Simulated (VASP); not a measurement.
# MnSe (Fm-3m) in VASP: a series of runs

The runs below take MnSe through single point, with PBEsol+U.

Everything below comes from runs of VASP 6.6.1. Logs are shortened: lines on timing, memory, paths and dates and some standing lists are left out, and cuts for length are marked.

## 1. The cell of the first run

Symmetry: Fm-3m, No. 225, cubic system. Conventional cell: a = 5.448 Å, b = 5.448 Å, c = 5.448 Å, α = 90.00°, β = 90.00°, γ = 90.00°. Mn (site symmetry m-3m) has 6 Se at 2.72 Å within 3.6 Å. Se (site symmetry m-3m) has 6 Mn at 2.72 Å within 3.6 Å.

## 2. Single point, PBEsol+U, collinear spin, antiferromagnetic start

The input, INCAR:

```
SYSTEM = MnSe
  ALGO = Normal
  EDIFF = 1E-6
  ENCUT = 520
  GGA = PS
  ISIF = 2
  ISMEAR = 0
  ISPIN = 2
  LASPH = .TRUE.
  LCHARG = .TRUE.
  LDAU = .TRUE.
  LDAUJ = 0 0
  LDAUL = 2 -1
  LDAUPRINT = 1
  LDAUTYPE = 2
  LDAUU = 8 0
  LELF = .TRUE.
  LMAXMIX = 4
  LORBIT = 11
  LREAL = .FALSE.
  LVHAR = .TRUE.
  LWAVE = .FALSE.
  MAGMOM = 5 -5 0 0
  NBANDS = 31
  NELM = 150
  PREC = Accurate
  SIGMA = 0.05
```

The input, KPOINTS:

```
k-points
0
G
  6 6 6
  0 0 0
```

The input, POSCAR:

```
MnSe
1.0
    0.0000000000      2.7239995800      2.7239995800
    5.4479991600      2.7239995800      2.7239995800
    5.4479991600      5.4479991600      0.0000000000
Mn Se
2 2
Direct
    0.0000000000      0.0000000000      0.0000000000
    0.0000000000      0.0000000000      0.5000000000
    0.5000000000      0.5000000000      0.0000000000
    0.5000000000      0.5000000000      0.5000000000
```

Potentials or basis: VASP PAW PBE potentials, release 64 (Mn_pv, Se).

Command:

```bash
$ cat potpaw_PBE.64/Mn_pv/POTCAR potpaw_PBE.64/Se/POTCAR > POTCAR
$ mpirun -np 1 vasp_std > vasp.out
```

OUTCAR:

```text
SYSTEM = MnSe
   EDIFF = 1E-6
   ENCUT = 520
   GGA = PS
   ISIF = 2
   ISMEAR = 0
   ISPIN = 2
   LASPH = .TRUE.
   LORBIT = 11
   LREAL = .FALSE.
   NELM = 150
   PREC = Accurate

 ion  position               nearest neighbor table
   1  0.000  0.000  0.000-   4 2.72   3 2.72   4 2.72   3 2.72   4 2.72   4 2.72
   2  0.000  0.000  0.500-   3 2.72   3 2.72   4 2.72   4 2.72   3 2.72   3 2.72
   3  0.500  0.500  0.000-   2 2.72   1 2.72   2 2.72   1 2.72   2 2.72   2 2.72
   4  0.500  0.500  0.500-   1 2.72   1 2.72   2 2.72   2 2.72   1 2.72   1 2.72

  LATTYP: Found a simple tetragonal cell.
 ALAT       =     3.8523171499
 C/A-ratio  =     1.4142135624

  Lattice vectors:

 A1 = (   0.0000000000,  -2.7239995800,   2.7239995800)
 A2 = (   0.0000000000,  -2.7239995800,  -2.7239995800)
 A3 = (   5.4479991600,   0.0000000000,   0.0000000000)

Analysis of symmetry for initial positions (statically):
=====================================================================
 Subroutine PRICEL returns following result:

  LATTYP: Found a face centered cubic cell.
 ALAT       =     5.4479991600
[... 12 lines left out ...]
 Subroutine GETGRP returns: Found 16 space group operations
 (whereof 16 operations were pure point group operations)
 out of a pool of 16 trial point group operations.

The static configuration has the point symmetry D_4h.

Analysis of symmetry for dynamics (positions and initial velocities):
=====================================================================
 Subroutine PRICEL returns following result:

  LATTYP: Found a face centered cubic cell.
 ALAT       =     5.4479991600
[... 12 lines left out ...]
 Subroutine GETGRP returns: Found 16 space group operations
 (whereof 16 operations were pure point group operations)
 out of a pool of 16 trial point group operations.

The dynamic configuration has the point symmetry D_4h.

Analysis of structural, dynamic, and magnetic symmetry:
=====================================================================
 Subroutine PRICEL returns following result:

  LATTYP: Found a face centered cubic cell.
 ALAT       =     5.4479991600
[... 12 lines left out ...]
 Subroutine GETGRP returns: Found 16 space group operations
 (whereof 16 operations were pure point group operations)
 out of a pool of 16 trial point group operations.

The overall configuration has the point symmetry D_4h.

 Subroutine INISYM returns: Found 16 space group operations
 (whereof 16 operations are pure point group operations),
 and found     2 'primitive' translations

----------------------------------------------------------------------------------------

                                     Primitive cell

  volume of cell :      40.4251

  direct lattice vectors                    reciprocal lattice vectors
    -2.723999580  2.723999580  0.000000000    -0.183553626  0.183553626 -0.183553626
    -2.723999580  0.000000000  2.723999580    -0.183553626 -0.183553626  0.183553626
     0.000000000  2.723999580  2.723999580     0.183553626  0.183553626  0.183553626

  length of vectors
     3.852317150  3.852317150  3.852317150     0.317924206  0.317924206  0.317924206

  position of ions in fractional coordinates (direct lattice)
     0.000000000  0.000000000  0.000000000
     0.500000000  0.500000000  0.500000000
[... 129 lines left out ...]
 -0.0000  0.9455 -0.0000  0.0000  0.0000
  0.0000 -0.0000  0.9645 -0.0000  0.0001
  0.0000  0.0000 -0.0000  0.9454  0.0000
 -0.0000  0.0000  0.0001  0.0000  0.9643

spin component  2

  0.0094  0.0000 -0.0000 -0.0000  0.0000
  0.0000  0.0095  0.0000  0.0000 -0.0000
 -0.0000  0.0000  0.0501  0.0000  0.0004
 -0.0000  0.0000  0.0000  0.0094 -0.0000
  0.0000 -0.0000  0.0004 -0.0000  0.0497

 occupancies and eigenvectors

  o =  0.0094  v =  0.0000  0.0000  0.0000  0.0000  0.0000  0.0018 -0.0000  0.0000  1.0000  0.0000      0.0000  0.0000  0.0000  0.0000  0.0000  0.0000  0.0000  0.0000  0.0000  0.0000
  o =  0.0094  v =  0.0000  0.0000  0.0000  0.0000  0.0000  1.0000 -0.0000  0.0000 -0.0018 -0.0000      0.0000  0.0000  0.0000  0.0000  0.0000  0.0000  0.0000  0.0000  0.0000  0.0000
  o =  0.0095  v =  0.0000  0.0000  0.0000  0.0000  0.0000 -0.0000 -1.0000  0.0000 -0.0000 -0.0000      0.0000  0.0000  0.0000  0.0000  0.0000  0.0000  0.0000  0.0000  0.0000  0.0000
  o =  0.0494  v =  0.0000  0.0000  0.0000  0.0000  0.0000  0.0000 -0.0000 -0.5000  0.0000  0.8660      0.0000  0.0000  0.0000  0.0000  0.0000  0.0000  0.0000  0.0000  0.0000  0.0000
  o =  0.0504  v =  0.0000  0.0000  0.0000  0.0000  0.0000 -0.0000  0.0000  0.8660 -0.0000  0.5000      0.0000  0.0000  0.0000  0.0000  0.0000  0.0000  0.0000  0.0000  0.0000  0.0000
  o =  0.9454  v =  1.0000  0.0000  0.0000  0.0000  0.0000  0.0000  0.0000  0.0000  0.0000  0.0000      0.0000  0.0000  0.0000  0.0000  0.0000  0.0000  0.0000  0.0000  0.0000  0.0000
[... 8 lines left out ...]

spin component  1

  0.0094 -0.0000 -0.0000 -0.0000  0.0000
 -0.0000  0.0095  0.0000  0.0000 -0.0000
 -0.0000  0.0000  0.0501  0.0000  0.0004
 -0.0000  0.0000  0.0000  0.0094  0.0000
  0.0000 -0.0000  0.0004  0.0000  0.0497

spin component  2

  0.9454  0.0000  0.0000  0.0000 -0.0000
  0.0000  0.9455  0.0000 -0.0000 -0.0000
  0.0000  0.0000  0.9645 -0.0000  0.0001
  0.0000 -0.0000 -0.0000  0.9454 -0.0000
 -0.0000 -0.0000  0.0001 -0.0000  0.9643

 occupancies and eigenvectors

  o =  0.0094  v = -0.0011  0.0000 -0.0000 -1.0000  0.0000  0.0000  0.0000  0.0000  0.0000  0.0000      0.0000  0.0000  0.0000  0.0000  0.0000  0.0000  0.0000  0.0000  0.0000  0.0000
  o =  0.0094  v =  1.0000  0.0000  0.0000 -0.0011 -0.0000  0.0000  0.0000  0.0000  0.0000  0.0000      0.0000  0.0000  0.0000  0.0000  0.0000  0.0000  0.0000  0.0000  0.0000  0.0000
  o =  0.0095  v = -0.0000  1.0000 -0.0000  0.0000 -0.0000  0.0000  0.0000  0.0000  0.0000  0.0000      0.0000  0.0000  0.0000  0.0000  0.0000  0.0000  0.0000  0.0000  0.0000  0.0000
  o =  0.0494  v = -0.0000 -0.0000  0.5000 -0.0000 -0.8660  0.0000  0.0000  0.0000  0.0000  0.0000      0.0000  0.0000  0.0000  0.0000  0.0000  0.0000  0.0000  0.0000  0.0000  0.0000
  o =  0.0504  v =  0.0000 -0.0000 -0.8660  0.0000 -0.5000  0.0000  0.0000  0.0000  0.0000  0.0000      0.0000  0.0000  0.0000  0.0000  0.0000  0.0000  0.0000  0.0000  0.0000  0.0000
  o =  0.9454  v =  0.0000  0.0000  0.0000  0.0000  0.0000  1.0000  0.0000  0.0000  0.0000  0.0000      0.0000  0.0000  0.0000  0.0000  0.0000  0.0000  0.0000  0.0000  0.0000  0.0000
  o =  0.9454  v =  0.0000  0.0000  0.0000  0.0000  0.0000  0.0000 -0.0000 -0.0000 -1.0000  0.0000      0.0000  0.0000  0.0000  0.0000  0.0000  0.0000  0.0000  0.0000  0.0000  0.0000
  o =  0.9455  v =  0.0000  0.0000  0.0000  0.0000  0.0000  0.0000  1.0000  0.0000 -0.0000  0.0000      0.0000  0.0000  0.0000  0.0000  0.0000  0.0000  0.0000  0.0000  0.0000  0.0000
  o =  0.9643  v =  0.0000  0.0000  0.0000  0.0000  0.0000  0.0000 -0.0000 -0.5000  0.0000  0.8660      0.0000  0.0000  0.0000  0.0000  0.0000  0.0000  0.0000  0.0000  0.0000  0.0000
  o =  0.9646  v =  0.0000  0.0000  0.0000  0.0000  0.0000  0.0000 -0.0000  0.8660 -0.0000  0.5000      0.0000  0.0000  0.0000  0.0000  0.0000  0.0000  0.0000  0.0000  0.0000  0.0000

 number of electron      38.0000020 magnetization      -0.0000000

 Free energy of the ion-electron system (eV)
  ---------------------------------------------------
  ext. energy  EPLUGINS =         0.00000000
  ---------------------------------------------------
  free energy    TOTEN  =       -24.04470069 eV

  energy without entropy =      -24.04470069  energy(sigma->0) =      -24.04470069

 E-fermi :   5.2606     XC(G=0): -10.4520

 val. band max:        5.0170571271   @ k =   0.5000   0.0000   0.0000
 cond. band min:       5.6365888725   @ k =   0.5000   0.5000   0.0000
 fundamental gap:      0.6195317455
 Fermi energy:         5.2606210899

 spin component 1

 k-point     1 :       0.0000    0.0000    0.0000
  band No.  band energies     occupation
      1     -45.5120      1.00000
      2     -45.5089      1.00000
      3     -45.5089      1.00000
      4     -40.5646      1.00000
      5     -40.5613      1.00000
      6     -40.5613      1.00000
[... 1625 lines left out ...]
     30      13.1004      0.00000
     31      13.6138      0.00000

 [... further k-points ...]
[... 5 lines left out ...]
  --------------------------------------------------------------------------------------
  -------------------------------------------------------------------------------------
  Total        1.4976122      1.4683128      1.4683128     -0.0000000      0.0000000      0.0000000
  in kB       29.6776060     29.0969895     29.0969895     -0.0000000      0.0000000      0.0000000
  external PRESSURE =      29.2905283 kB  Pullay stress =       0.0000000 kB

 VOLUME and BASIS-vectors are now :
 -----------------------------------------------------------------------------
  energy-cutoff  :      520.00
  volume of cell :       80.85
      direct lattice vectors                 reciprocal lattice vectors
     0.000000000  2.723999580  2.723999580    -0.183553626  0.183553626  0.183553626
     5.447999160  2.723999580  2.723999580     0.183553626 -0.183553626  0.183553626
     5.447999160  5.447999160  0.000000000     0.000000000  0.183553626 -0.183553626

 POSITION                                       TOTAL-FORCE (eV/Angst)
 -----------------------------------------------------------------------------------
      0.00000      0.00000      0.00000         0.000000     -0.000000     -0.000000
      2.72400      2.72400      0.00000         0.000000     -0.000000      0.000000
      2.72400      2.72400      2.72400         0.000000     -0.000000     -0.000000
      5.44800      5.44800      2.72400         0.000000      0.000000      0.000000
 -----------------------------------------------------------------------------------
    total drift:                               -0.000000      0.000000      0.000000

  FREE ENERGIE OF THE ION-ELECTRON SYSTEM (eV)
  ---------------------------------------------------
  free  energy   TOTEN  =       -24.0447006853 eV

  energy  without entropy=      -24.0447006853  energy(sigma->0) =      -24.04470069

 total charge

# of ion       s       p       d       tot
------------------------------------------
    1        0.228   6.169   4.876  11.273
    2        0.228   6.169   4.876  11.273
    3        1.440   2.475   0.020   3.936
    4        1.440   2.475   0.020   3.936
--------------------------------------------------
tot          3.337  17.288   9.793  30.417

 magnetization (x)

# of ion       s       p       d       tot
------------------------------------------
    1        0.041   0.036   4.625   4.702
    2       -0.041  -0.036  -4.625  -4.702
    3       -0.004   0.000  -0.003  -0.007
    4        0.004  -0.000   0.003   0.007
--------------------------------------------------
tot         -0.000   0.000   0.000  -0.000
```

Wall time 3.9 min (1 thread of AMD EPYC 9R45 (Zen 5), shared host); peak memory 0.39 GiB.

Results:

- Free energy: -24.0447 eV
- Pressure: 2.9 GPa
- Band gap on the k mesh: 0.62 eV
- Net moment: 0.00 μB per cell
- Site moments: Mn +4.70, -4.70; Se -0.01, +0.01 μB
- Valence electrons inside the program's atomic spheres: Mn 11.27; Se 3.94

Eigenvalues of the final occupation matrices:
| site | spin | trace | eigenvalues |
| --- | --- | --- | --- |
| site 1 d | 1 | 4.77 | 0.95 0.95 0.95 0.96 0.96 |
| site 1 d | 2 | 0.13 | 0.01 0.01 0.01 0.05 0.05 |
| site 2 d | 1 | 0.13 | 0.01 0.01 0.01 0.05 0.05 |
| site 2 d | 2 | 4.77 | 0.95 0.95 0.95 0.96 0.96 |

Caveat: the PAW data sets were made with another functional, which shifts forces and pressure a little. The state reached can hang on the start; a lower one may exist.

## 3. Single point, PBEsol+U, collinear spin, antiferromagnetic start

The input, INCAR:

```
SYSTEM = MnSe
  PREC = Accurate
  ENCUT = 520
  EDIFF = 1E-6
  ISMEAR = 0
  SIGMA = 0.05
  LREAL = .False.
  LASPH = .True.
  NELM = 150
  ALGO = Normal
  ISIF = 2
  LWAVE = .False.
  LCHARG = .False.
  ISPIN = 2
  MAGMOM = 5.1 -5.1 0 0
  LORBIT = 11
  LMAXMIX = 4
  LDAU = .True.
  LDAUTYPE = 2
  LDAUL = 2 -1
  LDAUU = 8 0
  LDAUJ = 0 0
  LDAUPRINT = 1
  GGA = PS
  NBANDS = 31
```

The input, KPOINTS:

```
regular mesh
0
Gamma
  6 6 6
  0 0 0
```

POSCAR is that of step 2.

Potentials or basis: VASP PAW PBE potentials, release 64 (Mn_pv, Se).

Command:

```bash
$ cat potpaw_PBE.64/Mn_pv/POTCAR potpaw_PBE.64/Se/POTCAR > POTCAR
$ mpirun -np 1 vasp_std > vasp.out
```

Run time: 3.8 min. Hardware: 1 thread of AMD EPYC 9R45 (Zen 5), shared host; peak memory 0.39 GiB.

The run converged. Its results:

```yaml
Free_energy: -24.0447 eV
Pressure: 2.9 GPa
Band_gap_on_the_k_mesh: 0.62 eV
Net_moment: 0.00 μB per cell
Site_moments: Mn +4.70, -4.70; Se -0.01, +0.01 μB
Valence_electrons_inside_the_program's_atomic_spheres: Mn 11.27; Se 3.94
```

Levels at points of the mesh, in eV from the valence-band top:
Spin up:
```
           k point  band 17  band 18  band 19  band 20  band 21  band 22
(0.00, 0.00, 0.00)    -0.60    -0.60    -0.60     1.00     2.32     2.43
(0.50, 0.00, 0.00)    -1.51    -0.14     0.00     3.12     3.28     4.88
(0.50, 0.50, 0.00)    -2.35    -2.35    -2.27     0.62     2.15     2.69
(0.00, 0.00, 0.50)    -2.49    -1.69    -0.11     3.83     4.57     4.66
(0.50, 0.00, 0.50)    -3.49    -3.10    -2.95     3.53     4.14     4.26
(0.00, 0.50, 0.50)    -1.75    -1.38    -1.38     2.46     3.47     3.60
```
Spin down:
| k point | band 16 | band 17 | band 18 | band 19 | band 20 | band 21 | band 22 | band 23 |
| --- | --- | --- | --- | --- | --- | --- | --- | --- |
| (0.00, 0.00, 0.00) | -2.36 | -0.60 | -0.60 | -0.60 | 1.00 | 2.32 | 2.43 | 4.06 |
| (0.50, 0.00, 0.00) | -1.63 | -1.51 | -0.14 | 0.00 | 3.12 | 3.28 | 4.88 | 5.01 |
| (0.50, 0.50, 0.00) | -2.44 | -2.35 | -2.35 | -2.27 | 0.62 | 2.15 | 2.69 | 2.69 |
| (0.00, 0.00, 0.50) | -3.17 | -2.49 | -1.69 | -0.11 | 3.83 | 4.57 | 4.66 | 4.67 |
| (0.50, 0.00, 0.50) | -3.49 | -3.49 | -3.10 | -2.95 | 3.53 | 4.14 | 4.26 | 4.26 |
| (0.00, 0.50, 0.50) | -1.75 | -1.75 | -1.38 | -1.38 | 2.46 | 3.47 | 3.60 | 4.06 |

Eigenvalues of the final occupation matrices:
| site | spin | trace | eigenvalues |
| --- | --- | --- | --- |
| site 1 d | 1 | 4.77 | 0.95 0.95 0.95 0.96 0.96 |
| site 1 d | 2 | 0.13 | 0.01 0.01 0.01 0.05 0.05 |
| site 2 d | 1 | 0.13 | 0.01 0.01 0.01 0.05 0.05 |
| site 2 d | 2 | 4.77 | 0.95 0.95 0.95 0.96 0.96 |

Caveat: the PAW data sets were made with another functional, which shifts forces and pressure a little. A k mesh can miss the band edges.

## 4. Single point, PBEsol+U, collinear spin

The input, INCAR:

```
  PREC = Accurate
  ENCUT = 520
  EDIFF = 1E-6
  ISMEAR = 0
  SIGMA = 0.05
  LREAL = False
  LASPH = True
  NELM = 150
  ALGO = Normal
  ISIF = 2
  LWAVE = False
  LCHARG = True
  ISPIN = 2
  MAGMOM = 1.05 -3.13 0.01 0
  LORBIT = 11
  LMAXMIX = 4
  LDAU = True
  LDAUTYPE = 2
  LDAUL = 2 -1
  LDAUU = 8 0
  LDAUJ = 0 0
  LDAUPRINT = 1
  GGA = PS
  LELF = True
  LVHAR = True
  NBANDS = 31
```

The input, KPOINTS:

```
Automatic mesh
0
Gamma
  6 6 6
```

POSCAR is that of step 3.

Command:

```bash
$ cat potpaw_PBE.64/Mn_pv/POTCAR potpaw_PBE.64/Se/POTCAR > POTCAR
$ mpirun -np 1 vasp_std > vasp.out
```

Wall time 4.3 min (1 thread of AMD EPYC 9R45 (Zen 5), shared host); peak memory 0.39 GiB.

It converged, with:

```
Free energy                                           : -24.0447 eV
Pressure                                              : 2.9 GPa
Band gap on the k mesh                                : 0.62 eV
Net moment                                            : 0.00 μB per cell
Site moments                                          : Mn +4.70, -4.70; Se -0.01, +0.01 μB
Valence electrons inside the program's atomic spheres : Mn 11.27; Se 3.94
```

Levels at points of the mesh, in eV from the valence-band top:
Spin up:
```csv
k point,band 16,band 17,band 18,band 19,band 20,band 21,band 22,band 23
"(0.00, 0.00, 0.00)",-2.36,-0.60,-0.60,-0.60,1.00,2.32,2.43,4.05
"(0.50, 0.00, 0.00)",-1.63,-1.51,-0.14,0.00,3.12,3.28,4.87,5.01
"(0.50, 0.50, 0.00)",-2.44,-2.35,-2.35,-2.27,0.62,2.15,2.69,2.69
"(0.00, 0.00, 0.50)",-3.17,-2.49,-1.69,-0.11,3.83,4.57,4.66,4.67
"(0.50, 0.00, 0.50)",-3.49,-3.49,-3.10,-2.95,3.53,4.14,4.26,4.26
"(0.00, 0.50, 0.50)",-1.75,-1.75,-1.38,-1.38,2.46,3.47,3.60,4.06
```
Spin down:
```
           k point  band 15  band 16  band 17  band 18  band 19  band 20  band 21  band 22  band 23  band 24
(0.00, 0.00, 0.00)    -2.36    -2.36    -0.60    -0.60    -0.60     1.00     2.32     2.43     4.05     4.29
(0.50, 0.00, 0.00)    -4.76    -1.63    -1.51    -0.14     0.00     3.12     3.28     4.87     5.01     5.19
(0.50, 0.50, 0.00)    -4.86    -2.44    -2.35    -2.35    -2.27     0.62     2.15     2.69     2.69     4.60
(0.00, 0.00, 0.50)    -4.00    -3.17    -2.49    -1.69    -0.11     3.83     4.57     4.66     4.67     4.67
(0.50, 0.00, 0.50)    -4.06    -3.49    -3.49    -3.10    -2.95     3.53     4.14     4.26     4.26     4.97
(0.00, 0.50, 0.50)    -2.72    -1.75    -1.75    -1.38    -1.38     2.46     3.47     3.60     4.06     5.02
```

Eigenvalues of the final occupation matrices:
```tsv
site	spin	trace	eigenvalues
site 1 d	1	4.76	0.95 0.95 0.95 0.96 0.96
site 1 d	2	0.13	0.01 0.01 0.01 0.05 0.05
site 2 d	1	0.13	0.01 0.01 0.01 0.05 0.05
site 2 d	2	4.76	0.95 0.95 0.95 0.96 0.96
```

Caveat: the PAW data sets were made with another functional, which shifts forces and pressure a little.

## 5. Single point, PBEsol+U, collinear spin, antiferromagnetic start

The input, INCAR:

```
  ALGO = Normal
  EDIFF = 1E-7
  ENCUT = 520
  GGA = PS
  ISIF = 2
  ISMEAR = 0
  ISPIN = 2
  LASPH = T
  LCHARG = F
  LDAU = T
  LDAUJ = 0 0
  LDAUL = 2 -1
  LDAUPRINT = 1
  LDAUTYPE = 2
  LDAUU = 8 0
  LMAXMIX = 4
  LORBIT = 11
  LREAL = F
  LWAVE = F
  MAGMOM = 5.1 -5.1 0 0
  NBANDS = 31
  NELM = 150
  PREC = Accurate
  SIGMA = 0.05
```

The input, KPOINTS:

```
k-points
0
Gamma
  6 6 6
```

POSCAR is that of step 4.

Command:

```bash
$ cat potpaw_PBE.64/Mn_pv/POTCAR potpaw_PBE.64/Se/POTCAR > POTCAR
$ mpirun -np 1 vasp_std > vasp.out
```

Run time: 4.4 min. Hardware: 1 thread of AMD EPYC 9R45 (Zen 5), shared host; peak memory 0.39 GiB.

Results (log left out):

- Free energy: -24.0447 eV
- Pressure: 2.9 GPa
- Band gap on the k mesh: 0.62 eV
- Net moment: 0.00 μB per cell
- Site moments: Mn +4.70, -4.70; Se -0.01, +0.01 μB
- Valence electrons inside the program's atomic spheres: Mn 11.27; Se 3.94

Levels at points of the mesh, in eV from the valence-band top:
Spin up:
| k point | band 17 | band 18 | band 19 | band 20 | band 21 | band 22 |
| --- | --- | --- | --- | --- | --- | --- |
| (0.00, 0.00, 0.00) | -0.60 | -0.60 | -0.60 | 1.00 | 2.32 | 2.43 |
| (0.50, 0.00, 0.00) | -1.51 | -0.14 | 0.00 | 3.12 | 3.28 | 4.88 |
| (0.50, 0.50, 0.00) | -2.35 | -2.35 | -2.27 | 0.62 | 2.15 | 2.69 |
| (0.00, 0.00, 0.50) | -2.49 | -1.69 | -0.11 | 3.83 | 4.57 | 4.66 |
| (0.50, 0.00, 0.50) | -3.49 | -3.10 | -2.95 | 3.53 | 4.14 | 4.26 |
| (0.00, 0.50, 0.50) | -1.75 | -1.38 | -1.38 | 2.46 | 3.47 | 3.60 |
Spin down:
| k point | band 16 | band 17 | band 18 | band 19 | band 20 | band 21 | band 22 | band 23 |
| --- | --- | --- | --- | --- | --- | --- | --- | --- |
| (0.00, 0.00, 0.00) | -2.36 | -0.60 | -0.60 | -0.60 | 1.00 | 2.32 | 2.43 | 4.05 |
| (0.50, 0.00, 0.00) | -1.63 | -1.51 | -0.14 | 0.00 | 3.12 | 3.28 | 4.88 | 5.01 |
| (0.50, 0.50, 0.00) | -2.44 | -2.35 | -2.35 | -2.27 | 0.62 | 2.15 | 2.69 | 2.69 |
| (0.00, 0.00, 0.50) | -3.17 | -2.49 | -1.69 | -0.11 | 3.83 | 4.57 | 4.66 | 4.67 |
| (0.50, 0.00, 0.50) | -3.49 | -3.49 | -3.10 | -2.95 | 3.53 | 4.14 | 4.26 | 4.26 |
| (0.00, 0.50, 0.50) | -1.75 | -1.75 | -1.38 | -1.38 | 2.46 | 3.47 | 3.60 | 4.06 |

Eigenvalues of the final occupation matrices:
```csv
site,spin,trace,eigenvalues
site 1 d,1,4.76,0.95 0.95 0.95 0.96 0.96
site 1 d,2,0.13,0.01 0.01 0.01 0.05 0.05
site 2 d,1,0.13,0.01 0.01 0.01 0.05 0.05
site 2 d,2,4.76,0.95 0.95 0.95 0.96 0.96
```

Caveat: the PAW data sets were made with another functional, which shifts forces and pressure a little.
